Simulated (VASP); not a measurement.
The cell holds one Ta (bcc) (110) slab, with vacuum along c, ions free to move until forces fall under 0.03 eV/Å, no reconstruction beyond this cell, dipole correction on.

Given:

```
CELL_PARAMETERS angstrom
      2.87488     0.00000     0.00000
     -0.95829     2.71047     0.00000
      0.00000     0.00000    29.17322
ATOMIC_POSITIONS crystal
  Ta 0.75000 0.25000 0.30232
  Ta 0.25000 0.75000 0.37891
  Ta 0.75000 0.25000 0.45979
  Ta 0.25000 0.75000 0.54021
  Ta 0.75000 0.25000 0.62109
  Ta 0.25000 0.75000 0.69768
```

Level of theory: PBE GGA, VASP's PBE PAW potentials (set 64) (plane waves; VASP). Run with 400 eV cut-off, 10×10×1 Γ-centred mesh, first-order Methfessel-Paxton smearing of 0.10 eV, potentials Ta_pv.

Slab and bulk use different k-meshes, so the surface energy is good to a few per cent at best. Unless said otherwise, spin-orbit coupling is left out, though it shifts the bands of the heavy elements here.

Problem. Predict its surface energy, work function, band gap (on the k-mesh).

Solution. 
```yaml
surface_energy: 2.36 J/m^2
work_function: 4.70 eV
band gap (on the k-mesh): none (metal, semimetal or under 0.01 eV)
```

Measured: work function 4.74 eV (computed value off by -0.04 eV), as given by Richard Tran et al., Surface Science (2019), arXiv:1902.07811.

The cell is a thin slab with vacuum, built from Ta (bcc): (110) face.
